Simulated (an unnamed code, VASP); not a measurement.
## GeSb2Te4: VASP beside the unnamed code

Wanted: the spread between two codes on one cell, functional and k mesh.

Program: the unnamed code. Level of theory: plane waves, with VASP 6.6.1 beside it; single point at LDA. Results are calculated unless marked as measured.

**1. Set-up**

It takes space group R3m (No. 160, trigonal). The conventional cell has a = 4.309 Å, b = 4.309 Å, c = 41.691 Å, α = 90.00°, β = 90.00°, γ = 120.00°. Ge has 6 Te at 2.86 to 3.32 Å nearest. Nearest to Sb lie 6 Te at 3.02 to 3.21 Å. Sb has 6 Te at 3.03 to 3.16 Å nearest. Nearest to Te lie 3 Ge at 2.86 Å. Te has 3 Sb at 3.02 Å nearest. Nearest to Te lie 6 Sb at 3.16 to 3.21 Å. Farther neighbours and most contacts between anions are not listed.

Structure file:

```
Ge Sb Te
1.0
    14.11805    0.00000    0.00000
    13.46033    4.25897    0.00000
    13.46033    2.07870    3.71724
Ge Sb Te
1 2 4
Cartesian
  23.4108 3.6154 2.1205
  17.5042 2.7032 1.5855
  40.9561 6.3249 3.7098
  35.6942 5.5123 3.2331
  5.5060 0.8503 0.4987
  29.1937 4.5084 2.6443
  11.8898 1.8362 1.0770
```

**2. VASP: single point, LDA**

With cell and atoms fixed, the geometry can't cause a difference; cores, projectors, grids and the points listed under the comparison can.

Lines of VASP's logs that name or quote its potential files are left out.

File run.py:

```python
import numpy as np
from ase.calculators.vasp import Vasp
from ase.io import read
from ase.dft.bandgap import bandgap

atoms = read('GeSb2Te4.cif')

calc = Vasp(
    xc='lda',
    pp='LDA',
    prec='Accurate',
    encut=410,
    ediff=1e-06,
    nelm=100,
    ismear=-1,
    sigma=0.05,
    lreal=False,
    algo='Normal',
    nbands=31,
    lorbit=11,
    lwave=False,
    lcharg=False,
    kpar=8,
    isif=2,
    pp_version='64',
    setups={'Ge': '_d', 'Sb': '', 'Te': ''},
    kpts=(6, 6, 6),
    gamma=True,
    txt='vasp.out',
)
atoms.calc = calc

print("energy (eV):", round(atoms.get_potential_energy(), 6))
print("Fermi level (eV):", round(calc.get_fermi_level(), 4))
print("forces (eV/A):")
print(np.round(atoms.get_forces(), 4))
print("stress (GPa, Voigt, tension positive):", np.round(atoms.get_stress() * 160.21766, 3))
gap, p1, p2 = bandgap(calc, direct=False)
print("gap on the mesh (eV):", round(gap, 4))
```

File GeSb2Te4.cif:

```cif
data_GeSb2Te4
_cell_length_a 14.11805064
_cell_length_b 14.11805064
_cell_length_c 14.11805064
_cell_angle_alpha 17.55785270
_cell_angle_beta 17.55785270
_cell_angle_gamma 17.55785270
_space_group_name_H-M_alt 'P1'
_space_group_name_Hall 'P 1'
_space_group_IT_number 1
loop_
_space_group_symop_operation_xyz
'x,y,z'
loop_
_atom_site_label
_atom_site_type_symbol
_atom_site_symmetry_multiplicity
_atom_site_Wyckoff_symbol
_atom_site_fract_x
_atom_site_fract_y
_atom_site_fract_z
_atom_site_occupancy
Ge1 Ge 1 a 0.5704570000 0.5704570000 0.5704570000 1
Sb1 Sb 1 a 0.4265280000 0.4265280000 0.4265280000 1
Sb2 Sb 1 a 0.9979880000 0.9979880000 0.9979880000 1
Te1 Te 1 a 0.8697700000 0.8697700000 0.8697700000 1
Te2 Te 1 a 0.1341650000 0.1341650000 0.1341650000 1
Te3 Te 1 a 0.7113700000 0.7113700000 0.7113700000 1
Te4 Te 1 a 0.2897210000 0.2897210000 0.2897210000 1
```

Potentials, in the order of the species: Ge_d, Sb and Te (LDA family, release 64).

Command:

```
$ export ASE_VASP_COMMAND="mpirun -np 8 vasp_std"
$ python run.py
```

Numbers of over 12 decimals in the logs are rounded to 6 here.

Output:

```text
energy (eV): -30.550685
Fermi level (eV): 5.9036
forces (eV/A):
[[-0.1171 -0.0181 -0.0106]
 [ 0.0838  0.0129  0.0076]
 [-0.0804 -0.0124 -0.0073]
 [ 0.2115  0.0327  0.0192]
 [-0.1536 -0.0237 -0.0139]
 [ 0.0052  0.0008  0.0005]
 [ 0.0506  0.0078  0.0046]]
stress (GPa, Voigt, tension positive): [ 3.223e+00  3.362e+00  3.365e+00 -2.000e-03 -1.300e-02 -2.200e-02]
gap on the mesh (eV): 0.3112
```

The INCAR that ASE wrote:

```
ENCUT = 410.000000
SIGMA = 0.050000
EDIFF = 1.00e-06
ALGO = Normal
PREC = Accurate
ISIF = 2
ISMEAR = -1
KPAR = 8
LORBIT = 11
NBANDS = 31
NELM = 100
LCHARG = .FALSE.
LWAVE = .FALSE.
LREAL = .FALSE.
```

The KPOINTS that ASE wrote:

```
KPOINTS created by Atomic Simulation Environment
0
Gamma
6 6 6
0 0 0
```

Parts of OUTCAR (step 2):

```text
ion  position               nearest neighbor table
   1  0.570  0.570  0.570-   4 2.86   4 2.86   4 2.86
   2  0.427  0.427  0.427-   5 3.02   5 3.02   5 3.02   6 3.21   6 3.21   6 3.21
   3  0.998  0.998  0.998-   7 3.03   7 3.03   7 3.03   6 3.16   6 3.16   6 3.16
   4  0.870  0.870  0.870-   1 2.86   1 2.86   1 2.86
   5  0.134  0.134  0.134-   2 3.02   2 3.02   2 3.02
   6  0.711  0.711  0.711-   3 3.16   3 3.16   3 3.16   2 3.21   2 3.21   2 3.21
   7  0.290  0.290  0.290-   3 3.03   3 3.03   3 3.03

  LATTYP: Found a trigonal (rhomboedric) cell.
 ALAT       =    14.1180506400
 COS(alpha) =     0.9534128359

 Subroutine GETGRP returns: Found  6 space group operations
 (whereof  6 operations were pure point group operations)

The static configuration has the point symmetry C_3v.

 Found     32 irreducible k-points:

   k-points           NKPTS =     32   k-points in BZ     NKDIM =     32   number of bands    NBANDS=     31

   dimension x,y,z NGX =    96 NGY =   96 NGZ =   96
   dimension x,y,z NGXF=   192 NGYF=  192 NGZF=  192

   ENCUT  =  410.0 eV  30.13 Ry    5.49 a.u.  23.31 23.31 23.31*2*pi/ulx,y,z

   NELECT =      48.0000    total number of electrons

 k-points in reciprocal lattice and weights: KPOINTS created by Atomic Simulation Env
   0.00000000  0.00000000  0.00000000       0.005
   0.16666667 -0.00000000 -0.00000000       0.028
   0.33333333 -0.00000000 -0.00000000       0.028
   0.50000000  0.00000000  0.00000000       0.014
   0.16666667  0.16666667  0.00000000       0.028
   0.33333333  0.16666667 -0.00000000       0.056
   0.50000000  0.16666667  0.00000000       0.056
  -0.33333333  0.16666667  0.00000000       0.056
  -0.16666667  0.16666667  0.00000000       0.028
[...]
-0.33333333  0.50000000  0.33333333       0.028
   0.50000000  0.50000000  0.50000000       0.005

 average (electrostatic) potential at core
       1 -74.3444       2 -88.5004       3 -88.5060       4 -89.3083       5 -89.7038
       6 -89.4770       7 -89.6663

 E-fermi :   5.9036

 k-point     1 :       0.0000    0.0000    0.0000
  band No.  band energies     occupation
    ...
     20       4.4396      2.00000
     21       4.4763      2.00000
     22       4.4763      2.00000
     23       4.7258      2.00000
     24       5.6067      1.99474
     25       6.2219      0.00344
     26       6.2352      0.00264
     27       6.2352      0.00264
     28       7.0409      0.00000
     29       7.0409      0.00000
    ...

 k-point     2 :       0.1667   -0.0000   -0.0000
  band No.  band energies     occupation
    ...
     20       4.1448      2.00000
     21       4.3464      2.00000
     22       4.6215      2.00000
     23       5.1862      2.00000
     24       5.5618      1.99785
     25       6.3767      0.00016
     26       6.4721      0.00002
     27       6.7425      0.00000
     28       7.5094      0.00000
     29       7.6525      0.00000
    ...

 k-point     3 :       0.3333   -0.0000   -0.0000
  band No.  band energies     occupation
    ...
     20       3.7068      2.00000
     21       3.7109      2.00000
     22       4.3442      2.00000
     23       4.5263      2.00000
     24       4.8267      2.00000
     25       6.7175      0.00000
     26       6.8869      0.00000
     27       7.4312      0.00000
     28       7.6156      0.00000
     29       7.9378      0.00000
    ...

  Total       -4.4958218     -4.6905239     -4.6936444      0.0308028      0.0027901      0.0180668
  in kB      -32.2269868    -33.6226520    -33.6450201      0.2208007      0.0199999      0.1295063
  external PRESSURE =     -33.1648863 kB  Pullay stress =       0.0000000 kB

  energy-cutoff  :      410.00
  volume of cell :      223.51
      direct lattice vectors                 reciprocal lattice vectors
    14.118050640  0.000000000  0.000000000     0.070831308 -0.223859796 -0.131300570
    13.460330699  4.258973040  0.000000000     0.000000000  0.234798387 -0.131300570
    13.460330699  2.078700155  3.717237822     0.000000000  0.000000000  0.269016955

 POSITION                                       TOTAL-FORCE (eV/Angst)
 -----------------------------------------------------------------------------------
     23.41082      3.61537      2.12052        -0.117127     -0.018088     -0.010609
     17.50416      2.70320      1.58551         0.083773      0.012937      0.007588
     40.95614      6.32492      3.70976        -0.080371     -0.012412     -0.007280
     35.69424      5.51232      3.23314         0.211499      0.032662      0.019157
      5.50596      0.85029      0.49872        -0.153591     -0.023719     -0.013912
     29.19371      4.50843      2.64433         0.005224      0.000807      0.000473
     11.88978      1.83616      1.07696         0.050593      0.007813      0.004583
 -----------------------------------------------------------------------------------
    total drift:                               -0.001248     -0.000193     -0.000113

  FREE ENERGIE OF THE ION-ELECTRON SYSTEM (eV)
  ---------------------------------------------------
  free  energy   TOTEN  =       -30.5514894568 eV

  energy  without entropy=      -30.5498804953  energy(sigma->0) =      -30.55068498

 total charge
# of ion       s       p       d       tot
------------------------------------------
    1        1.316   0.805  10.000  12.121
    2        1.294   0.985   0.049   2.328
    3        1.300   0.978   0.051   2.329
    4        1.402   1.910   0.026   3.338
    5        1.421   1.873   0.029   3.323
    6        1.403   1.933   0.031   3.368
    7        1.408   1.901   0.033   3.342
--------------------------------------------------
tot          9.544  10.385  10.220  30.148

[... 3 further parts left out ...]
```

At this level the cell is under a tension of 3.3 GPa, so at these settings it is away from equilibrium.

**3. The unnamed code: single point, LDA**

The unnamed code runs on its default PAW (the set named soft_2) files.

The same cell, functional (in two slightly different forms), mesh and smearing now go to the unnamed code, which takes its cutoff from its data sets.

File input.yaml:

```yaml
crystal:
  lattice:
    - [14.11805064, 0.0, 0.0]
    - [13.4603306986, 4.2589730403, 0.0]
    - [13.4603306986, 2.0787001549, 3.7172378219]
  atoms:
    - { symbol: Ge, position: [0.570457, 0.570457, 0.570457] }
    - { symbol: Sb, position: [0.426528, 0.426528, 0.426528] }
    - { symbol: Sb, position: [0.997988, 0.997988, 0.997988] }
    - { symbol: Te, position: [0.86977, 0.86977, 0.86977] }
    - { symbol: Te, position: [0.134165, 0.134165, 0.134165] }
    - { symbol: Te, position: [0.71137, 0.71137, 0.71137] }
    - { symbol: Te, position: [0.289721, 0.289721, 0.289721] }
hamiltonian:
  xc: lda
  pseudopotentials: { kind: paw }
kpoints:
  mp_grid: { grid: [6, 6, 6] }
scf:
  occupations: { method: fermi_dirac, width: 0.05 }
  n_extra_bands: 5
output:
  forces: true
  stress: true
  eigenvalues: true
```

Command:

```
$ dft run input.yaml --threads 4 --pin off --max-ram 9216MiB --backend cpu --events-out ev --progress --plain --runs-dir out
```

Output:

```text
basis.fft_grid_basis auto: the FFT boxes are laid along the combinations [[1, 0, -1], [0, 1, -1], [0, 0, 1]] of the cell's own vectors, 4.309, 4.309 and 14.118 Å long. The dense box has 30×30×96 points. Along the cell's own vectors, as sized, it would have 96×96×96, 10.24 times as many. Of the 6 symmetry operations that the crystal satisfies within crystal.symmetry.tolerance (time reversal apart; of a slab, those tha [...]
scf.n_extra_bands = 5 over 54 filled bands (N_el = 108.0): the run solves 59 bands
Engine: dft, aarch64-unknown-linux-gnu
Pseudopotentials: kind: paw
Pseudopotential: Ge, paw, valence charge 14, recommended cutoff 420 eV (normal), Ge.paw
Pseudopotential: Sb, paw, valence charge 15, recommended cutoff 420 eV (normal), Sb.paw
Pseudopotential: Te, paw, valence charge 16, recommended cutoff 420 eV (normal), Te.paw
Functional definition: SPW92
  exchange = slater_x
  correlation = pw_c
Crystal: 7 atoms, lattice volume = 223.512 Å³
Basis set: ecut = 420 eV, 4337 PW (Γ), FFT grids on a1−a3, a2−a3, a3
Bands: 59, of which v1, the nominal top of the filled ones, is band 54 counted from 1 (53 counted from 0)
Symmetry: 6 space group operations
Space group: R3m (ITA 160), of the structure as read, at distance tolerance 6.1e-5 Å
k-points: 32 of 216 (time reversal used)
Non-local potential: Ge, projectors of the file, l = 0: 2, l = 1: 2, l = 2: 3, l = 3: 1
Non-local potential: Sb, projectors of the file, l = 0: 2, l = 1: 2, l = 2: 2, l = 3: 2
Non-local potential: Te, projectors of the file, l = 0: 2, l = 1: 2, l = 2: 2, l = 3: 2
PAW form: soft (Blöchl's): semilocal exchange-correlation on the pseudo side does not see the compensation charge
PAW frozen core: Ge, regenerated for the run's functional, and the local potential with it (the file was generated under x = pbe(κ = 0.804, μ = 0.219515), c = pbe(β = 0.066725))
PAW frozen core: Sb, regenerated for the run's functional, and the local potential with it (the file was generated under x = pbe(κ = 0.804, μ = 0.219515), c = pbe(β = 0.066725))
PAW frozen core: Te, regenerated for the run's functional, and the local potential with it (the file was generated under x = pbe(κ = 0.804, μ = 0.219515), c = pbe(β = 0.066725))
PAW one-centre angular grid: Ge, 590 points (default); XC on 64 Gauss nodes
PAW one-centre angular grid: Sb, 590 points (default); XC on 64 Gauss nodes
PAW one-centre angular grid: Te, 590 points (default); XC on 64 Gauss nodes
Initial density: superposition of atomic densities (neutral atoms: chi_scale 0, normalization atom), corrected by the library's trained network
Initial wavefunctions: pseudopotential atomic-orbital guess
Functional: x = slater, c = lda
SCF iter   1: F=—  HF=-44196.680705 eV  |F-HF|=—  |Δ(HF+E_count)|=         —  Δρ=4.99e-3  dr2=3.76e-2  ethr=1.77e-3  ⟨swp⟩=6.1  Hψ=7156  notcnv=0
preconditioner: auto → Resta (q_TF=auto, 2.417 Å⁻¹)  ε∞=5.9  [insulator: Δε(μ)=0.336 eV  Ē_g=6.937 eV  σ=0.050 eV  W_gap=0.93  n_scr=58 (ndim 8)  ℏωp=15.3 eV  f_vac=0.018  D(μ)=0.10/eV (n_scr^D=0)  ε∞_Penn≈5.9]
SCF iter   2: F=—  HF=-44196.664230 eV  |F-HF|=—  |Δ(HF+E_count)|=   1.65e-2  Δρ=2.65e-3  dr2=9.48e-3  ethr=3.48e-5  ⟨swp⟩=2.0  Hψ=2902  notcnv=0
SCF iter   3: F=—  HF=-44196.661362 eV  |F-HF|=—  |Δ(HF+E_count)|=   2.87e-3  Δρ=5.20e-4  dr2=3.97e-3  ethr=8.78e-6  ⟨swp⟩=2.0  Hψ=2991  notcnv=0
SCF iter   4: F=—  HF=-44196.660992 eV  |F-HF|=—  |Δ(HF+E_count)|=   3.70e-4  Δρ=2.30e-4  dr2=4.22e-4  ethr=3.68e-6  ⟨swp⟩=2.0  Hψ=2113  notcnv=0
SCF iter   5: F=—  HF=-44196.660935 eV  |F-HF|=—  |Δ(HF+E_count)|=   5.75e-5  Δρ=9.07e-5  dr2=1.99e-5  ethr=3.91e-7  ⟨swp⟩=3.0  Hψ=3533  notcnv=0
SCF iter   6: F=—  HF=-44196.660855 eV  |F-HF|=—  |Δ(HF+E_count)|=   8.01e-5  Δρ=2.49e-5  dr2=2.20e-6  ethr=1.85e-8  ⟨swp⟩=2.0  Hψ=3456  notcnv=0
SCF iter   7: F=—  HF=-44196.660855 eV  |F-HF|=—  |Δ(HF+E_count)|=   1.39e-8  Δρ=1.32e-5  dr2=1.04e-6  ethr=2.04e-9  ⟨swp⟩=2.0  Hψ=2990  notcnv=0
SCF iter   8: F=—  HF=-44196.660854 eV  |F-HF|=—  |Δ(HF+E_count)|=   2.15e-7  Δρ=4.69e-6  dr2=1.98e-7  ethr=9.63e-10  ⟨swp⟩=2.0  Hψ=2660  notcnv=0
SCF iter   9: F=-44196.660854 eV  HF=-44196.660854 eV  |F-HF|=5.20e-8  |Δ(HF+E_count)|=  6.40e-10  Δρ=2.18e-6  dr2=6.26e-8  ethr=9.26e-11  ⟨swp⟩=5.2  Hψ=7164  notcnv=0
SCF 1 converged in 9 iterations: F = -44196.660854 eV  dr2 = 6.26e-8
  greatest PAW one-centre occupation: 0.999 electrons in one spin orbital (limit 2), on the Te atom at site 5 (counted from 0), in its partial waves of l = 2
SCF converged after 9 iterations
Free energy (F): -44196.660854 eV
Harris-Foulkes:  -44196.660854 eV  (|F-HF|=5.20e-8)
Internal energy: -44196.659378 eV  (E = F + TS)
E sigma→0 (E₀):  -44196.660116 eV
Entropy (-TS):   -0.001476 eV (-0.211 meV/atom)
Fermi energy:    8.582649 eV
--- Per-component energies (eV) ---
  E_band       = -1602.398329
  E_kinetic    = 1248.363943
  E_local      = -10977.963759  (includes V_loc(G=0)·N_el)
  E_nonlocal   = -71.873648
  E_hartree    = 5849.196239
  E_xc         = -844.353498
  E_vxc        = -676.293381  (∫ρ·V_xc dr)
  E_paw        = -28826.421034  (= ΣΔE_a)
  E_vpaw       = -2823.029265  (= ΣTr[D̂ρ^β])
  E_aug_tail   = -0.000472  (compensation charges beyond the density's cutoff)
  E_ewald      = -10579.347767
  E_core_change = 5.740618  (= ΣΔE_core)
  E_smearing   = -0.001476  (= −TS)
  E_closure    = -0.000000  (closes the sum)
  Σ components = -44196.660854   (vs F -44196.660854, Δ=0.00e0)
--- Forces (eV/Å), atoms counted from 1 ---
  atom   1  Ge    -0.13853437    -0.02139408    -0.01254828
  atom   2  Sb     0.12209824     0.01885582     0.01105951
  atom   3  Sb    -0.09942746    -0.01535474    -0.00900602
  atom   4  Te     0.23116491     0.03569916     0.02093864
  atom   5  Te    -0.19629981    -0.03031489    -0.01778060
  atom   6  Te    -0.00231560    -0.00035760    -0.00020974
  atom   7  Te     0.08329847     0.01286391     0.00754508
  max |Σ_I F_I| component: 1.56e-5 eV/Å
--- Stress (GPa, compression-positive) ---
       -3.285375       0.021921       0.012857
        0.021921      -3.423934       0.001986
        0.012857       0.001986      -3.426154
  P = ⅓ Tr σ = -3.3785 GPa (-33.785 kbar)
--- Band table (eV; the first three rows and the last of 32) ---
  k-point 0: bands = [... 50 lower, 7.1641, 7.1641, 7.4025, 8.2741, 8.9073, 8.9209, 8.9209, 9.7293, ... 1 higher]
  k-point 1: bands = [... 50 lower, 7.0244, 7.3084, 7.8611, 8.2387, 9.0554, 9.1561, 9.4240, 10.1987, ... 1 higher]
  k-point 2: bands = [... 50 lower, 6.4006, 7.0303, 7.1992, 7.5028, 9.4033, 9.5689, 10.1140, 10.2975, ... 1 higher]
  k-point 31: bands = [... 50 lower, 7.2109, 7.2817, 7.2817, 8.3376, 8.8139, 8.8139, 8.8581, 9.8213, ... 1 higher]
```

Elapsed: 17 s, on 4 threads of Arm Neoverse N1, shared host; peak memory 0.73 GiB.

The column dr2 measures how far the density is from self-consistency, as an energy; F and HF (Harris–Foulkes) agree once it is small.

The run ends at a pressure of -3.38 GPa, with forces up to 0.23 eV/Å.

**4. Side by side**

Known differences besides the potentials themselves: the two LDA forms differ slightly; the data sets hold 108 valence electrons in the unnamed code (default PAW (the set named soft_2) files) and 48 in VASP; the cutoff is 420 eV in the unnamed code and 410 eV in VASP. Total energies have different zeros and are not compared.

The two programs side by side:

| quantity | unnamed code | VASP | difference |
| --- | --- | --- | --- |
| pressure (GPa) | -3.38 | -3.32 | -0.06 |
| gap on the k mesh (eV) | 0.323 | 0.311 | +0.011 |

Forces (eV/Å; atoms numbered as in POSCAR):

| atom | unnamed code x, y, z | VASP x, y, z |
| --- | --- | --- |
| Ge1 | -0.139, -0.021, -0.013 | -0.117, -0.018, -0.011 |
| Sb2 | 0.122, 0.019, 0.011 | 0.084, 0.013, 0.008 |
| Sb3 | -0.099, -0.015, -0.009 | -0.080, -0.012, -0.007 |
| Te4 | 0.231, 0.036, 0.021 | 0.211, 0.033, 0.019 |
| Te5 | -0.196, -0.030, -0.018 | -0.154, -0.024, -0.014 |
| Te6 | -0.002, 0.000, 0.000 | 0.005, 0.001, 0.000 |
| Te7 | 0.083, 0.013, 0.008 | 0.051, 0.008, 0.005 |

The forces differ by 17 meV/Å r.m.s., which is 23.9 % of the r.m.s. force of 0.07 eV/Å (both taken over all components). A gap on the mesh is an upper bound, since the band edges may lie between its points. The unnamed code's pressure holds a Pulay correction of 0.03 GPa; VASP's holds none.

**5. Other set-ups**

Further runs change the set-up of one program: the unnamed code's method, potentials or start, or VASP's data sets, cutoff or form of LDA. The table gives the unnamed code less VASP for each quantity, since a change that brings one quantity closer may part another.

| run | r.m.s. force difference (meV/Å) | pressure (GPa) | gap on the k mesh (eV) |
| --- | --- | --- | --- |
| as above | 17 | -0.062 | 0.011 |
| cores kept as stored | 16 | -0.052 | 0.010 |
| unnamed code's larger PAW set (cutoff 560 eV) | 16 | -0.048 | 0.011 |
| norm-conserving potentials (cutoff 1143 eV) | 15 | -0.079 | 0.0093 |

Wall times of the further runs, in the table's order: the unnamed code 18 s, the unnamed code 28 s and the unnamed code 71 s, on 4 threads of Arm Neoverse N1, shared host.

**6. What came out**

| Item | Value |
| --- | --- |
| r.m.s. force difference (single point, LDA) | 17 meV/Å |

What this shows: The r.m.s. force difference is 17 meV/Å (single point, LDA), beyond the 12 meV/Å picked in this series as the mark of a large difference. Single point, LDA, norm-conserving potentials (cutoff 1143 eV): the difference in pressure goes from -0.062 to -0.079 GPa. 1 further run of this series is not shown here. Such differences can come from data sets, numerical settings and the points named under the comparisons, not from the functional's error against experiment.

[Lines on the potential files, build, host, timing and source positions are cut from VASP's logs without a mark.]

[Logs are printed without paths, hosts, clocks, repeated set-up lines and the standing remarks that a program may print on its own settings, such as how far it seeks lower states.]

[Hosts, paths, dates, database ids (printed as entryN), source tags and the programs' standing remarks are cut or masked in the printed files.]
